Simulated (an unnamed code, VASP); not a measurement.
# Cross-check of Se between VASP and the unnamed code, part 2 of 3

Wanted: the spread between two codes on one cell, functional and k mesh. The cell is taken from a series of VASP runs on this material, whose earlier steps may have relaxed, scaled or displaced it; both programs get it as it stands.

VASP 6.6.1 and the unnamed code.

So far: Starting point; the unnamed code: zone-centre phonons, PBE.

## (3) VASP: zone-centre phonons, PBE

Level of this step: PBE; plane waves and PAW (Se) (VASP).

The same cell, functional and mesh now go to VASP, with its own data sets and cutoff.

Lines of VASP's logs that name or quote its potential files are left out.

INCAR

```
SYSTEM = Se
PREC = Accurate
ENCUT = 400
EDIFF = 1E-08
NELM = 100
ISMEAR = 0
SIGMA = 0.02
LREAL = .FALSE.
ALGO = Normal
GGA = PE
NBANDS = 15
LORBIT = 11
LWAVE = .FALSE.
LCHARG = .FALSE.
KPAR = 4
IBRION = 8
LEPSILON = .TRUE.
```

POSCAR

```
Se
1.0
    4.3551700620      0.0000000000      0.0000000000
   -2.1775850310      3.7716879110      0.0000000000
    0.0000000000      0.0000000000      4.9494500000
Se
3
Direct
    0.2329604053      0.0000000000      0.1666666670
    0.0000000000      0.2329604053      0.8333333330
    0.7670395947      0.7670395947      0.5000000000
```

KPOINTS

```
Automatic mesh
0
Gamma
10 10 8
0 0 0
```

The projector-augmented-wave data sets are Se (PBE family, release 64).

Command:

```bash
$ mpirun -np 4 vasp_std
```

Log:

```text
[banner, memory and clock lines left out]
running    4 mpi-ranks, on    1 nodes
 distrk:  each k-point on    1 cores,    4 groups
 distr:  one band on    1 cores,    1 groups

 POSCAR found type information on POSCAR Se
 POSCAR found :  1 types and       3 ions
 LDA part: xc-table for (Slater+PW92), standard interpolation
 POSCAR, INCAR and KPOINTS ok, starting setup
 FFT: planning ... GRIDC
 FFT: planning ... GRID_SOFT
 FFT: planning ... GRID
 WAVECAR not read
 entering main loop
       N       E                     dE             d eps       ncg     rms          rms(c)
DAV:   1     0.731850170660E+02    0.73185E+02   -0.62887E+03  2820   0.810E+02
DAV:   2    -0.592584621642E+01   -0.79111E+02   -0.75448E+02  3704   0.148E+02
DAV:   3    -0.105265923546E+02   -0.46007E+01   -0.45833E+01  3317   0.411E+01
DAV:   4    -0.105585736231E+02   -0.31981E-01   -0.31972E-01  3821   0.413E+00
DAV:   5    -0.105588080095E+02   -0.23439E-03   -0.23438E-03  3443   0.343E-01    0.670E+00
DAV:   6    -0.104917423504E+02    0.67066E-01   -0.38360E-02  3618   0.128E+00    0.412E+00
DAV:   7    -0.104695818902E+02    0.22160E-01   -0.75361E-02  3422   0.177E+00    0.200E-01
DAV:   8    -0.104689951207E+02    0.58677E-03   -0.89199E-03  3156   0.597E-01    0.106E-01
DAV:   9    -0.104691194195E+02   -0.12430E-03   -0.29721E-04  3940   0.116E-01    0.308E-02
DAV:  10    -0.104691537424E+02   -0.34323E-04   -0.50228E-05  3443   0.489E-02    0.752E-03
DAV:  11    -0.104691567921E+02   -0.30497E-05   -0.77497E-06  3870   0.171E-02    0.353E-03
DAV:  12    -0.104691566337E+02    0.15849E-06   -0.16393E-06  3625   0.832E-03    0.196E-03
DAV:  13    -0.104691566356E+02   -0.19738E-08   -0.25447E-07  3912   0.295E-03    0.444E-04
DAV:  14    -0.104691566454E+02   -0.97284E-08   -0.18742E-08  3347   0.873E-04
   1 F= -.10469157E+02 E0= -.10469157E+02  d E =-.121589E-32
 Linear response reoptimize wavefunctions to high precision
DAV:   1    -0.104691566596E+02   -0.14201E-07   -0.96439E-10  3083   0.192E-04
DAV:   2    -0.104691566595E+02    0.52296E-11   -0.89403E-11  2173   0.642E-05
 Linear response G [H, r] |phi>, progress :
  Direction:   1
       N       E                     dE             d eps       ncg     rms
RMM:   1    -0.838557582360E+02   -0.83856E+02    0.14102E+02  7204   0.747E+01
RMM:   2    -0.770296009485E+02    0.68262E+01   -0.11618E+01  4765   0.205E+01
RMM:   3    -0.771593592060E+02   -0.12976E+00   -0.20142E-01  4898   0.227E+00
RMM:   4    -0.771605813368E+02   -0.12221E-02   -0.55015E-03  5053   0.370E-01
RMM:   5    -0.771606209002E+02   -0.39563E-04   -0.20559E-04  5052   0.554E-02
RMM:   6    -0.771606162017E+02    0.46985E-05   -0.34824E-06  5131   0.105E-02
RMM:   7    -0.771606169539E+02   -0.75217E-06   -0.43887E-06  5077   0.202E-03
RMM:   8    -0.771606167401E+02    0.21380E-06   -0.36038E-07  4648   0.656E-04
RMM:   9    -0.771606167460E+02   -0.59403E-08    0.52888E-06  3761   0.402E-04
RMM:  10    -0.771606167339E+02    0.12090E-07    0.45609E-05  3086   0.366E-04
RMM:  11    -0.771606166580E+02    0.75980E-07    0.24684E-05  2826   0.365E-04
RMM:  12    -0.771606166444E+02    0.13612E-07   -0.53208E-06  2423   0.364E-04
RMM:  13    -0.771606166809E+02   -0.36556E-07    0.56799E-06  2156   0.364E-04
 Linear response G [H, r] |phi>, progress :
  Direction:   2
       N       E                     dE             d eps       ncg     rms
RMM:   1    -0.777760924984E+02   -0.77776E+02    0.17112E+02  7134   0.739E+01
RMM:   2    -0.723172342857E+02    0.54589E+01   -0.10558E+01  4800   0.197E+01
RMM:   3    -0.724458232121E+02   -0.12859E+00   -0.17721E-01  4949   0.216E+00
RMM:   4    -0.724472236939E+02   -0.14005E-02   -0.51233E-03  5058   0.358E-01
RMM:   5    -0.724472553690E+02   -0.31675E-04   -0.17916E-04  5073   0.545E-02
RMM:   6    -0.724472530952E+02    0.22738E-05   -0.11036E-05  5118   0.105E-02
RMM:   7    -0.724472526210E+02    0.47420E-06   -0.21398E-07  5053   0.207E-03
RMM:   8    -0.724472524236E+02    0.19733E-06    0.22835E-06  4658   0.702E-04
RMM:   9    -0.724472525461E+02   -0.12247E-06    0.36389E-06  3681   0.437E-04
RMM:  10    -0.724472525306E+02    0.15501E-07    0.12961E-05  3115   0.403E-04
RMM:  11    -0.724472524696E+02    0.60984E-07    0.14188E-05  2813   0.401E-04
RMM:  12    -0.724472525454E+02   -0.75806E-07    0.31490E-06  2426   0.403E-04
 Linear response G [H, r] |phi>, progress :
  Direction:   3
       N       E                     dE             d eps       ncg     rms
RMM:   1    -0.955706806844E+02   -0.95571E+02   -0.47585E+01  7278   0.715E+01
RMM:   2    -0.744248756768E+02    0.21146E+02   -0.14617E+01  4783   0.213E+01
RMM:   3    -0.743975031430E+02    0.27373E-01   -0.27072E-01  4830   0.242E+00
RMM:   4    -0.743960626383E+02    0.14405E-02   -0.80593E-03  5023   0.398E-01
RMM:   5    -0.743959001813E+02    0.16246E-03   -0.31870E-04  5053   0.593E-02
RMM:   6    -0.743959006571E+02   -0.47580E-06   -0.16176E-04  5097   0.113E-02
[...]
Linear response to external field (no local field effect), progress :
  Direction:   3
       N       E                     dE             d eps       ncg     rms          rms(c)
RMM:   1    -0.328315710839E+01   -0.32832E+01   -0.21568E+01  6208   0.595E+00
RMM:   2    -0.351057282142E+01   -0.22742E+00   -0.79921E-02  4830   0.128E+00
[...]
RMM:   6    -0.231050578838E+01   -0.21268E-01   -0.73435E-04 20995   0.177E-01    0.359E-02
RMM:   7    -0.231204280423E+01   -0.15370E-02   -0.47903E-05 21794   0.398E-02    0.141E-02
RMM:   8    -0.231345273675E+01   -0.14099E-02   -0.20869E-05 20210   0.229E-02    0.199E-03
RMM:   9    -0.231360228858E+01   -0.14955E-03   -0.39428E-06 22525   0.388E-03    0.105E-03
RMM:  10    -0.231365954539E+01   -0.57257E-04   -0.54357E-07 21452   0.179E-03    0.265E-04
RMM:  11    -0.231365876618E+01    0.77922E-06    0.45308E-06 22265   0.508E-04    0.780E-05
RMM:  12    -0.231366249904E+01   -0.37329E-05    0.78712E-07 19750   0.160E-04    0.265E-05
RMM:  13    -0.231366232022E+01    0.17882E-06    0.14471E-06 14957   0.818E-05    0.614E-06
 change of polarisation eV/A/(eV/A) component  2 :    -0.000     4.337     0.000
 dielectric tensor                  component  2 :    -0.000    10.653     0.001
 Linear response to external field, progress :
  Direction:   3
       N       E                     dE             d eps       ncg     rms          rms(c)
RMM:   1    -0.328314160147E+01   -0.32831E+01   -0.21568E+01  9109   0.595E+00
RMM:   2    -0.351057242763E+01   -0.22743E+00   -0.79903E-02  7100   0.128E+00    0.309E+00
RMM:   3    -0.335159796957E+01    0.15897E+00   -0.13846E-01  7149   0.191E+00    0.154E+00
RMM:   4    -0.343776827041E+01   -0.86170E-01   -0.99097E-02  7132   0.169E+00    0.265E-01
RMM:   5    -0.347626206239E+01   -0.38494E-01   -0.34133E-03  7175   0.381E-01    0.512E-02
RMM:   6    -0.347798317817E+01   -0.17211E-02   -0.44325E-05  7171   0.447E-02    0.344E-02
RMM:   7    -0.348129717202E+01   -0.33140E-02   -0.50841E-05  7124   0.499E-02    0.350E-03
RMM:   8    -0.348143219003E+01   -0.13502E-03    0.39299E-07  7595   0.510E-03    0.199E-03
RMM:   9    -0.348152149817E+01   -0.89308E-04    0.45972E-06  7118   0.375E-03    0.302E-04
RMM:  10    -0.348151393231E+01    0.75659E-05    0.17472E-06  7677   0.591E-04    0.138E-04
RMM:  11    -0.348151517999E+01   -0.12477E-05   -0.85365E-07  6643   0.304E-04    0.253E-05
RMM:  12    -0.348151421532E+01    0.96467E-06    0.63716E-08  5430   0.766E-05    0.146E-05
RMM:  13    -0.348151330245E+01    0.91287E-06   -0.37524E-09  3242   0.546E-05    0.336E-06
 change of polarisation eV/A/(eV/A) component  3 :     0.022    -0.449     6.516
 dielectric tensor                  component  3 :     0.049    -0.999    15.503
 Linear response DOF=           3
 Linear response progress:
  Degree of freedom:   1/  3
       N       E                     dE             d eps       ncg     rms          rms(c)
RMM:   1    -0.830177054087E-01   -0.83018E-01    0.40528E-02 15373   0.153E+00
RMM:   2    -0.800899561512E-01    0.29277E-02   -0.27132E-03 10734   0.312E-01    0.115E-01
RMM:   3    -0.799893407069E-01    0.10062E-03   -0.57570E-05 11790   0.465E-02    0.680E-02
RMM:   4    -0.799351081755E-01    0.54233E-04   -0.45075E-05 11863   0.421E-02    0.121E-02
RMM:   5    -0.799282985898E-01    0.68096E-05   -0.33871E-07 12147   0.557E-03    0.363E-03
RMM:   6    -0.799229088823E-01    0.53897E-05   -0.47186E-07 12054   0.287E-03    0.461E-04
RMM:   7    -0.799227118035E-01    0.19708E-06   -0.44933E-08 12326   0.607E-04    0.150E-04
RMM:   8    -0.799226593622E-01    0.52441E-07   -0.95623E-09 12208   0.208E-04    0.399E-05
RMM:   9    -0.799227135681E-01   -0.54206E-07   -0.42431E-09 12287   0.702E-05    0.189E-05
RMM:  10    -0.799227406427E-01   -0.27075E-07   -0.31939E-09 11897   0.361E-05    0.471E-06
RMM:  11    -0.799227420820E-01   -0.14393E-08   -0.27959E-09 12362   0.186E-05    0.122E-06
 first order change of Fermi-energy   0.50034E+00
 force on displaced ion       1 direction 1 :  -6.803   0.000   0.000
 Born effective charge ion    1 direction 1 :   1.073   0.000   0.000
 Linear response progress:
  Degree of freedom:   2/  3
       N       E                     dE             d eps       ncg     rms          rms(c)
RMM:   1    -0.855477435566E-01   -0.85548E-01    0.35988E-02 27411   0.151E+00
RMM:   2    -0.830998108028E-01    0.24479E-02   -0.27517E-03 19227   0.304E-01    0.880E-02
RMM:   3    -0.829319124588E-01    0.16790E-03   -0.10139E-04 21065   0.531E-02    0.498E-02
RMM:   4    -0.828984198976E-01    0.33493E-04   -0.62998E-05 21404   0.441E-02    0.872E-03
RMM:   5    -0.829287422289E-01   -0.30322E-04   -0.26047E-07 21574   0.718E-03    0.325E-03
RMM:   6    -0.829493492750E-01   -0.20607E-04   -0.62142E-07 21390   0.377E-03    0.785E-04
RMM:   7    -0.829498216776E-01   -0.47240E-06   -0.25975E-08 22035   0.876E-04    0.327E-04
RMM:   8    -0.829495173225E-01    0.30436E-06    0.14327E-07 21096   0.535E-04    0.838E-05
RMM:   9    -0.829494139714E-01    0.10335E-06    0.88287E-08 20680   0.165E-04    0.171E-05
RMM:  10    -0.829494056390E-01    0.83325E-08    0.50217E-08 22183   0.565E-05    0.877E-06
 first order change of Fermi-energy  -0.10216E-01
 force on displaced ion       1 direction 2 :   0.004  -3.363   1.529
 Born effective charge ion    1 direction 2 :  -0.000  -1.069  -0.975
 Linear response progress:
  Degree of freedom:   3/  3
       N       E                     dE             d eps       ncg     rms          rms(c)
RMM:   1    -0.914651928261E-01   -0.91465E-01    0.39895E-02 28622   0.158E+00
RMM:   2    -0.864391486126E-01    0.50260E-02   -0.38475E-03 19154   0.368E-01    0.137E-01
RMM:   3    -0.863239812343E-01    0.11517E-03   -0.23215E-04 21113   0.698E-02    0.749E-02
RMM:   4    -0.863172897791E-01    0.66915E-05   -0.23701E-05 21327   0.273E-02    0.338E-02
RMM:   5    -0.863294580487E-01   -0.12168E-04   -0.10327E-05 21165   0.184E-02    0.460E-03
RMM:   6    -0.863150945947E-01    0.14363E-04   -0.30239E-07 21463   0.493E-03    0.102E-03
RMM:   7    -0.863164836981E-01   -0.13891E-05    0.19519E-07 22129   0.115E-03    0.356E-04
RMM:   8    -0.863182251670E-01   -0.17415E-05    0.13045E-08 21041   0.635E-04    0.112E-04
RMM:   9    -0.863182707045E-01   -0.45538E-07    0.55105E-08 21068   0.202E-04    0.256E-05
RMM:  10    -0.863183057641E-01   -0.35060E-07   -0.15429E-08 22209   0.622E-05    0.982E-06
RMM:  11    -0.863183547191E-01   -0.48955E-07    0.34597E-09 21970   0.288E-05    0.230E-06
RMM:  12    -0.863183494669E-01    0.52522E-08    0.49052E-10 21538   0.128E-05    0.130E-06
 first order change of Fermi-energy  -0.21673E-01
 force on displaced ion       1 direction 3 :  -0.003   1.529  -8.153
 Born effective charge ion    1 direction 3 :   0.000  -0.551  -0.000
 Born effective charges drift removed
 Linear response finished
```

[end of part 2 of 3]

[Lines on the potential files, build, host, timing and source positions are cut from VASP's logs without a mark.]

[Logs are printed without paths, hosts, clocks, repeated set-up lines and the standing remarks that a program may print on its own settings, such as how far it seeks lower states.]

[Hosts, paths, dates, database ids (printed as entryN), source tags and the programs' standing remarks are cut or masked in the printed files.]
